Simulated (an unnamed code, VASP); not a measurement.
**Cross-check of Te2Mo between VASP and the unnamed code**

One calculation is typed for both programs; each brings its own data sets. How far apart do they land? The cell is taken from a series of runs on this material, whose earlier steps may have relaxed, scaled, displaced or heated it; both programs get it as it stands.

Method: plane waves, with VASP 6.6.1 beside it; PBEsol, in the unnamed code.

### 1. The starting structure

Symmetry: P6_3/mmc, No. 194, hexagonal system. The conventional cell has a = 3.435 Å, b = 3.435 Å, c = 13.330 Å, α = 90.00°, β = 90.00°, γ = 120.00°. Nearest to Te lie 3 Mo at 2.69 Å. Nearest to Mo lie 6 Te at 2.69 Å. Farther neighbours and most contacts between anions are not listed.

### 2. VASP: dielectric response, PBEsol

The response to a field tests empty states and converges slowly with the mesh.

Lines of VASP's logs that name or quote its potential files are left out.

INCAR reads:

```
SYSTEM = Te2Mo
PREC = Accurate
ENCUT = 400
EDIFF = 1E-08
NELM = 120
ISMEAR = 0
SIGMA = 0.01
LREAL = .FALSE.
ALGO = Normal
GGA = PS
NBANDS = 32
LASPH = .TRUE.
LORBIT = 11
LWAVE = .FALSE.
LCHARG = .FALSE.
ISIF = 2
LEPSILON = .TRUE.
GGA_COMPAT = .FALSE.
EFERMI = MIDGAP
KPAR = 2
```

POSCAR reads:

```
Te2Mo
1.0
    3.4346240970      0.0000000000      0.0000000000
   -1.7173120485      2.9744717204      0.0000000000
    0.0000000000      0.0000000000     13.3299801184
Te Mo
4 2
Direct
    0.6666666667      0.3333333333      0.3861863340
    0.3333333333      0.6666666667      0.8861863340
    0.6666666667      0.3333333333      0.1138136660
    0.3333333333      0.6666666667      0.6138136660
    0.6666666667      0.3333333333      0.7500000000
    0.3333333333      0.6666666667      0.2500000000
```

KPOINTS reads:

```
Automatic mesh
0
Gamma
8 8 2
0 0 0
```

PAW data sets: Te and Mo_sv (PBE family, release 64).

The run is started by

```sh
mpirun -np 2 vasp_std
```

Numbers of over 12 decimals in the logs are rounded to 6 here.

The program printed:

```text
[banner, memory and clock lines left out]
running    2 mpi-ranks, on    1 nodes
 distrk:  each k-point on    1 cores,    2 groups
 distr:  one band on    1 cores,    1 groups

 POSCAR found type information on POSCAR TeMo
 POSCAR found :  2 types and       6 ions
|                                                                             |
|               ----> ADVICE to this user running VASP <----                  |
|                                                                             |
|     You enforced a specific xc type in the INCAR file but a different       |
|     [... a line on the potential file left out ...]
|     I HOPE YOU KNOW WHAT YOU ARE DOING!                                     |
|                                                                             |

 LDA part: xc-table for (Slater+PW92), standard interpolation
 POSCAR, INCAR and KPOINTS ok, starting setup
 FFT: planning ... GRIDC
 FFT: planning ... GRID_SOFT
 FFT: planning ... GRID
 WAVECAR not read
 entering main loop
       N       E                     dE             d eps       ncg     rms          rms(c)
DAV:   1     0.339847407488E+03    0.33985E+03   -0.24278E+04  1520   0.120E+03
DAV:   2    -0.213013925412E+02   -0.36115E+03   -0.35222E+03  1600   0.313E+02
DAV:   3    -0.402454302956E+02   -0.18944E+02   -0.18576E+02  1640   0.607E+01
DAV:   4    -0.406456162558E+02   -0.40019E+00   -0.39867E+00  1536   0.902E+00
DAV:   5    -0.406568287077E+02   -0.11212E-01   -0.11208E-01  1712   0.152E+00    0.250E+01
DAV:   6    -0.396872060782E+02    0.96962E+00   -0.67258E+00  1496   0.136E+01    0.954E+00
DAV:   7    -0.396555406749E+02    0.31665E-01   -0.61913E+00  1392   0.103E+01    0.618E+00
DAV:   8    -0.392581549040E+02    0.39739E+00   -0.15992E+00  1464   0.594E+00    0.351E+00
DAV:   9    -0.392650950894E+02   -0.69402E-02   -0.20462E-01  1680   0.198E+00    0.159E+00
DAV:  10    -0.392570715272E+02    0.80236E-02   -0.46871E-02  1496   0.114E+00    0.515E-01
DAV:  11    -0.392572883621E+02   -0.21683E-03   -0.27647E-03  1648   0.255E-01    0.414E-01
DAV:  12    -0.392572252780E+02    0.63084E-04   -0.50604E-04  1520   0.955E-02    0.255E-01
DAV:  13    -0.392571558624E+02    0.69416E-04   -0.13965E-04  1576   0.635E-02    0.155E-01
DAV:  14    -0.392571468933E+02    0.89691E-05   -0.24721E-05  1616   0.195E-02    0.867E-02
DAV:  15    -0.392571441097E+02    0.27836E-05   -0.35459E-06  1520   0.987E-03    0.537E-02
DAV:  16    -0.392571415123E+02    0.25974E-05   -0.55896E-06  1512   0.111E-02    0.286E-02
DAV:  17    -0.392571410491E+02    0.46311E-06   -0.99821E-07  1600   0.440E-03    0.794E-03
DAV:  18    -0.392571409746E+02    0.74519E-07   -0.19259E-07  1608   0.205E-03    0.395E-03
DAV:  19    -0.392571409584E+02    0.16254E-07   -0.44202E-08  1296   0.990E-04    0.382E-04
DAV:  20    -0.392571409576E+02    0.78762E-09   -0.73247E-09   784   0.400E-04
   1 F= -.39257141E+02 E0= -.39257141E+02  d E =0.000000E+00
 Linear response reoptimize wavefunctions to high precision
DAV:   1    -0.392571409647E+02   -0.71168E-08   -0.14568E-09   816   0.167E-04
DAV:   2    -0.392571409648E+02   -0.11187E-09   -0.36872E-10   744   0.737E-05
DAV:   3    -0.392571409647E+02    0.78217E-10   -0.14305E-10   752   0.417E-05
 Linear response G [H, r] |phi>, progress :
  Direction:   1
       N       E                     dE             d eps       ncg     rms
RMM:   1    -0.281874736169E+03   -0.28187E+03    0.64140E+02  2190   0.218E+02
RMM:   2    -0.257940093181E+03    0.23935E+02   -0.16238E+02  2072   0.510E+01
RMM:   3    -0.260368103746E+03   -0.24280E+01   -0.15232E+01  2404   0.133E+01
RMM:   4    -0.260561876180E+03   -0.19377E+00   -0.16649E+00  2466   0.325E+00
RMM:   5    -0.260577916521E+03   -0.16040E-01   -0.13860E-01  2553   0.979E-01
RMM:   6    -0.260579272442E+03   -0.13559E-02   -0.23007E-02  2618   0.330E-01
RMM:   7    -0.260579342997E+03   -0.70555E-04    0.16317E-03  2696   0.757E-02
RMM:   8    -0.260579330192E+03    0.12805E-04   -0.23036E-03  2750   0.244E-02
RMM:   9    -0.260579346337E+03   -0.16145E-04    0.14918E-03  2772   0.969E-03
RMM:  10    -0.260579376165E+03   -0.29828E-04   -0.16906E-04  2632   0.426E-03
RMM:  11    -0.260579342025E+03    0.34140E-04    0.66120E-04  2596   0.223E-03
RMM:  12    -0.260579337774E+03    0.42507E-05    0.24233E-04  2477   0.143E-03
RMM:  13    -0.260579340118E+03   -0.23437E-05    0.60169E-04  2329   0.106E-03
RMM:  14    -0.260579332901E+03    0.72166E-05    0.35844E-04  2209   0.917E-04
RMM:  15    -0.260579330310E+03    0.25908E-05    0.56785E-04  2050   0.838E-04
RMM:  16    -0.260579330971E+03   -0.66090E-06    0.45127E-04  1985   0.807E-04
RMM:  17    -0.260579321476E+03    0.94956E-05    0.54346E-04  1964   0.789E-04
RMM:  18    -0.260579335531E+03   -0.14055E-04    0.46689E-04  1903   0.781E-04
 Linear response G [H, r] |phi>, progress :
  Direction:   2
[...]
RMM:  14    -0.270841362015E+03    0.71674E-06   -0.11157E-04  1870   0.138E-03
RMM:  15    -0.270841362393E+03   -0.37794E-06    0.57077E-04  1820   0.135E-03
RMM:  16    -0.270841362425E+03   -0.32117E-07   -0.19048E-04  1775   0.134E-03
 Linear response to external field (no local field effect), progress :
  Direction:   1
       N       E                     dE             d eps       ncg     rms          rms(c)
[...]
RMM:   2    -0.718422398940E+01   -0.68340E+00   -0.34869E-01  2101   0.155E+00
RMM:   3    -0.719304406879E+01   -0.88201E-02   -0.44539E-02  2153   0.352E-01
RMM:   4    -0.719341643771E+01   -0.37237E-03   -0.24668E-03  2231   0.827E-02
RMM:   5    -0.719346815537E+01   -0.51718E-04   -0.23065E-04  2278   0.219E-02
RMM:   6    -0.719347051615E+01   -0.23608E-05   -0.15628E-05  2157   0.593E-03
RMM:   7    -0.719347081999E+01   -0.30384E-06    0.31000E-06  1987   0.163E-03
RMM:   8    -0.719347083417E+01   -0.14180E-07   -0.95315E-06  1670   0.552E-04
RMM:   9    -0.719347083102E+01    0.31534E-08   -0.32262E-06  1294   0.236E-04
RMM:  10    -0.719347083180E+01   -0.77929E-09    0.30336E-06  1101   0.151E-04
RMM:  11    -0.719347082276E+01    0.90336E-08    0.97407E-07   946   0.130E-04
RMM:  12    -0.719347082368E+01   -0.91769E-09    0.19618E-06   879   0.124E-04
RMM:  13    -0.719347082389E+01   -0.20518E-09    0.56724E-07   848   0.122E-04
RMM:  14    -0.719347082334E+01    0.54592E-09    0.23179E-06   836   0.123E-04
 change of polarisation eV/A/(eV/A) component  3 :     0.000    -0.000    14.387
 dielectric tensor                  component  3 :     0.000    -0.000    20.117
 Linear response to external field, progress :
  Direction:   1
       N       E                     dE             d eps       ncg     rms          rms(c)
RMM:   1    -0.717078005078E+01   -0.71708E+01   -0.45758E+01  5991   0.873E+00
RMM:   2    -0.811083772931E+01   -0.94006E+00   -0.52697E-01  4502   0.162E+00    0.510E+00
RMM:   3    -0.791218881377E+01    0.19865E+00   -0.29772E-01  4416   0.250E+00    0.276E+00
RMM:   4    -0.807537049916E+01   -0.16318E+00   -0.21601E-01  4442   0.247E+00    0.469E-01
RMM:   5    -0.811440850763E+01   -0.39038E-01   -0.40154E-03  4487   0.625E-01    0.862E-02
RMM:   6    -0.811988288711E+01   -0.54744E-02   -0.93250E-03  4652   0.160E-01    0.494E-02
RMM:   7    -0.811963408007E+01    0.24881E-03    0.24926E-03  4492   0.643E-02    0.194E-02
RMM:   8    -0.812016737295E+01   -0.53329E-03   -0.91511E-05  4635   0.317E-02    0.514E-03
RMM:   9    -0.812042901760E+01   -0.26164E-03   -0.25948E-04  4981   0.861E-03    0.260E-03
RMM:  10    -0.812041340903E+01    0.15609E-04    0.24617E-05  4833   0.245E-03    0.846E-04
RMM:  11    -0.812040179802E+01    0.11611E-04   -0.17711E-05  4936   0.816E-04    0.271E-04
RMM:  12    -0.812040306373E+01   -0.12657E-05   -0.38075E-06  5068   0.312E-04    0.423E-05
RMM:  13    -0.812040186064E+01    0.12031E-05    0.20348E-06  3588   0.131E-04    0.144E-05
RMM:  14    -0.812040170921E+01    0.15144E-06    0.26430E-06  2401   0.101E-04    0.545E-06
 change of polarisation eV/A/(eV/A) component  1 :    15.488    -0.370     0.000
 dielectric tensor                  component  1 :    21.579    -0.492     0.000
 Linear response to external field, progress :
  Direction:   2
       N       E                     dE             d eps       ncg     rms          rms(c)
RMM:   1    -0.720612308626E+01   -0.72061E+01   -0.46112E+01  6106   0.873E+00
RMM:   2    -0.811278462648E+01   -0.90666E+00   -0.50140E-01  4542   0.160E+00    0.510E+00
RMM:   3    -0.790714429887E+01    0.20564E+00   -0.23697E-01  4357   0.249E+00    0.276E+00
RMM:   4    -0.807599676562E+01   -0.16885E+00   -0.22325E-01  4409   0.247E+00    0.475E-01
RMM:   5    -0.810667746803E+01   -0.30681E-01    0.29503E-02  4464   0.640E-01    0.190E-01
RMM:   6    -0.812099939926E+01   -0.14322E-01   -0.31073E-02  4481   0.228E-01    0.548E-02
RMM:   7    -0.812001567240E+01    0.98373E-03   -0.34156E-03  4921   0.775E-02    0.236E-02
RMM:   8    -0.811993667299E+01    0.78999E-04    0.20014E-03  4541   0.283E-02    0.129E-02
RMM:   9    -0.812029982885E+01   -0.36316E-03   -0.90954E-05  4498   0.134E-02    0.518E-03
RMM:  10    -0.812046734669E+01   -0.16752E-03   -0.49949E-04  4762   0.557E-03    0.212E-03
RMM:  11    -0.812042074208E+01    0.46605E-04    0.69909E-05  4826   0.211E-03    0.508E-04
RMM:  12    -0.812041320124E+01    0.75408E-05    0.54777E-06  4893   0.690E-04    0.181E-04
RMM:  13    -0.812041675038E+01   -0.35491E-05    0.87301E-06  4795   0.274E-04    0.747E-05
RMM:  14    -0.812041737151E+01   -0.62113E-06   -0.67911E-06  3774   0.138E-04    0.207E-05
RMM:  15    -0.812041565897E+01    0.17125E-05   -0.65986E-08  2238   0.947E-05    0.921E-06
 change of polarisation eV/A/(eV/A) component  2 :    -0.367    15.488    -0.000
 dielectric tensor                  component  2 :    -0.488    21.580    -0.000
 Linear response to external field, progress :
  Direction:   3
       N       E                     dE             d eps       ncg     rms          rms(c)
RMM:   1    -0.650082059307E+01   -0.65008E+01   -0.39441E+01  2764   0.840E+00
RMM:   2    -0.718422467266E+01   -0.68340E+00   -0.34873E-01  2101   0.154E+00    0.103E+01
RMM:   3    -0.614898465879E+01    0.10352E+01   -0.36687E+00  2057   0.475E+00    0.684E+00
RMM:   4    -0.622729014533E+01   -0.78305E-01   -0.86287E-01  2308   0.201E+00    0.303E+00
RMM:   5    -0.627026789452E+01   -0.42978E-01   -0.14254E-01  1942   0.117E+00    0.440E-01
RMM:   6    -0.626573797841E+01    0.45299E-02   -0.18208E-02  2019   0.441E-01    0.218E-01
RMM:   7    -0.627136546523E+01   -0.56275E-02   -0.13657E-03  2202   0.118E-01    0.445E-02
RMM:   8    -0.627104184615E+01    0.32362E-03   -0.23333E-04  2106   0.511E-02    0.186E-02
RMM:   9    -0.627190054230E+01   -0.85870E-03    0.33546E-05  2209   0.208E-02    0.136E-02
RMM:  10    -0.627186175827E+01    0.38784E-04    0.13445E-04  2102   0.119E-02    0.309E-03
RMM:  11    -0.627188289578E+01   -0.21138E-04    0.93369E-05  2254   0.420E-03    0.225E-03
RMM:  12    -0.627192197339E+01   -0.39078E-04    0.88928E-05  2194   0.164E-03    0.437E-04
RMM:  13    -0.627191795159E+01    0.40218E-05    0.28478E-04  2273   0.555E-04    0.201E-04
RMM:  14    -0.627191330482E+01    0.46468E-05    0.82771E-05  2116   0.232E-04    0.610E-05
RMM:  15    -0.627190548979E+01    0.78150E-05    0.14469E-04  1548   0.124E-04    0.424E-05
RMM:  16    -0.627190691332E+01   -0.14235E-05    0.90360E-05  1327   0.106E-04    0.146E-05
RMM:  17    -0.627190594204E+01    0.97129E-06    0.89427E-05   804   0.900E-05    0.114E-05
RMM:  18    -0.627190607094E+01   -0.12890E-06    0.10048E-04   691   0.862E-05    0.243E-06
 change of polarisation eV/A/(eV/A) component  3 :     0.000    -0.000    12.094
 dielectric tensor                  component  3 :     0.000    -0.000    17.070
 Born effective charges drift removed
```

Parts of OUTCAR (step 2):

```text
ion  position               nearest neighbor table
   1  0.667  0.333  0.386-   6 2.69   6 2.69   6 2.69   4 3.62   4 3.62   4 3.62   3 3.63
   2  0.333  0.667  0.886-   5 2.69   5 2.69   5 2.69   3 3.62   3 3.62   3 3.62   4 3.63
   3  0.667  0.333  0.114-   6 2.69   6 2.69   6 2.69   2 3.62   2 3.62   2 3.62   1 3.63
   4  0.333  0.667  0.614-   5 2.69   5 2.69   5 2.69   1 3.62   1 3.62   1 3.62   2 3.63
   5  0.667  0.333  0.750-   2 2.69   4 2.69   2 2.69   4 2.69   2 2.69   4 2.69
   6  0.333  0.667  0.250-   1 2.69   3 2.69   1 2.69   3 2.69   1 2.69   3 2.69

  LATTYP: Found a hexagonal cell.
 ALAT       =     3.4346240970
 C/A-ratio  =     3.8810593945

 Subroutine GETGRP returns: Found 24 space group operations
 (whereof 12 operations were pure point group operations)

The static configuration has the point symmetry D_3d.
 The point group associated with its full space group is D_6h.

 Found     20 irreducible k-points:

   k-points           NKPTS =     20   k-points in BZ     NKDIM =     20   number of bands    NBANDS=     32

   dimension x,y,z NGX =    24 NGY =   24 NGZ =   90
   dimension x,y,z NGXF=    48 NGYF=   48 NGZF=  180

   ENCUT  =  400.0 eV  29.40 Ry    5.42 a.u.   5.60  5.60 21.74*2*pi/ulx,y,z

   NELECT =      52.0000    total number of electrons

 k-points in reciprocal lattice and weights: Automatic mesh
   0.00000000  0.00000000  0.00000000       0.008
   0.12500000 -0.00000000  0.00000000       0.047
   0.25000000 -0.00000000  0.00000000       0.047
   0.37500000 -0.00000000  0.00000000       0.047
   0.50000000 -0.00000000  0.00000000       0.023
   0.12500000  0.12500000  0.00000000       0.047
   0.25000000  0.12500000  0.00000000       0.094
   0.37500000  0.12500000  0.00000000       0.094
   0.25000000  0.25000000  0.00000000       0.047
[...]
0.25000000  0.25000000  0.50000000       0.047
   0.37500000  0.25000000  0.50000000       0.047

 average (electrostatic) potential at core
       1 -84.7802       2 -84.7802       3 -84.7802       4 -84.7802       5 -71.9037
       6 -71.9037

  Total        3.4352214      3.4352214      3.5364208      0.0000000      0.0000000     -0.0000000
  in kB       40.4153889     40.4153889     41.6059995      0.0000000      0.0000000     -0.0000000
  external PRESSURE =      40.8122591 kB  Pullay stress =       0.0000000 kB

  energy-cutoff  :      400.00
  volume of cell :      136.18
      direct lattice vectors                 reciprocal lattice vectors
     3.434624097  0.000000000  0.000000000     0.291152677  0.168097076  0.000000000
    -1.717312048  2.974471720  0.000000000     0.000000000  0.336194153  0.000000000
     0.000000000  0.000000000 13.329980118     0.000000000  0.000000000  0.075018867

 POSITION                                       TOTAL-FORCE (eV/Angst)
 -----------------------------------------------------------------------------------
      1.71731      0.99149      5.14786        -0.000000      0.000000      0.012252
     -0.00000      1.98298     11.81285        -0.000000      0.000000      0.012252
      1.71731      0.99149      1.51713        -0.000000      0.000000     -0.012252
     -0.00000      1.98298      8.18212        -0.000000      0.000000     -0.012252
      1.71731      0.99149      9.99749         0.000000      0.000000      0.000000
     -0.00000      1.98298      3.33250         0.000000     -0.000000      0.000000
 -----------------------------------------------------------------------------------
    total drift:                               -0.000000      0.000000     -0.000000

 MACROSCOPIC STATIC DIELECTRIC TENSOR (including local field effects in DFT)
 ------------------------------------------------------
          21.579512     0.000000     0.000000
           0.000000    21.579512     0.000000
           0.000000     0.000000    17.070497
 ------------------------------------------------------

 PIEZOELECTRIC TENSOR (including local field effects)  for field in x, y, z        (C/m^2)
          XX          YY          ZZ          XY          YZ          ZX
  --------------------------------------------------------------------------------
  x     0.00000     0.00000     0.00000     0.00000     0.00000     0.00000
  y     0.00000     0.00000     0.00000     0.00000     0.00000     0.00000
  z     0.00000     0.00000     0.00000     0.00000     0.00000     0.00000

 BORN EFFECTIVE CHARGES (including local field effects) (in |e|, cummulative output)
 ---------------------------------------------------------------------------------
 ion    1
    1     1.67257     0.00000     0.00000
    2     0.00000     1.67257     0.00000
    3     0.00000    -0.00000     1.01728
 ion    2
    1     1.67257     0.00000     0.00000
    2     0.00000     1.67257     0.00000
    3    -0.00000     0.00000     1.01728
 ion    3
    1     1.67257     0.00000     0.00000
    2     0.00000     1.67257    -0.00000
    3    -0.00000     0.00000     1.01728
 ion    4
    1     1.67257     0.00000     0.00000
    2     0.00000     1.67257     0.00000
    3     0.00000    -0.00000     1.01728
 ion    5
    1    -3.34514     0.00000     0.00000
    2     0.00000    -3.34514     0.00000
    3    -0.00000     0.00000    -2.03457
 ion    6
    1    -3.34514     0.00000     0.00000
    2     0.00000    -3.34514     0.00000
    3     0.00000     0.00000    -2.03457
```

[end of part 1 of 2]

[Lines on the potential files, build, host, timing and source positions are cut from VASP's logs without a mark.]

[Logs are printed without paths, hosts, clocks, repeated set-up lines and the standing remarks that a program may print on its own settings, such as how far it seeks lower states.]

[Hosts, paths, dates, database ids (printed as entryN), source tags and the programs' standing remarks are cut or masked in the printed files.]

[VASP runs that did not converge can be left out without a line of their own.]
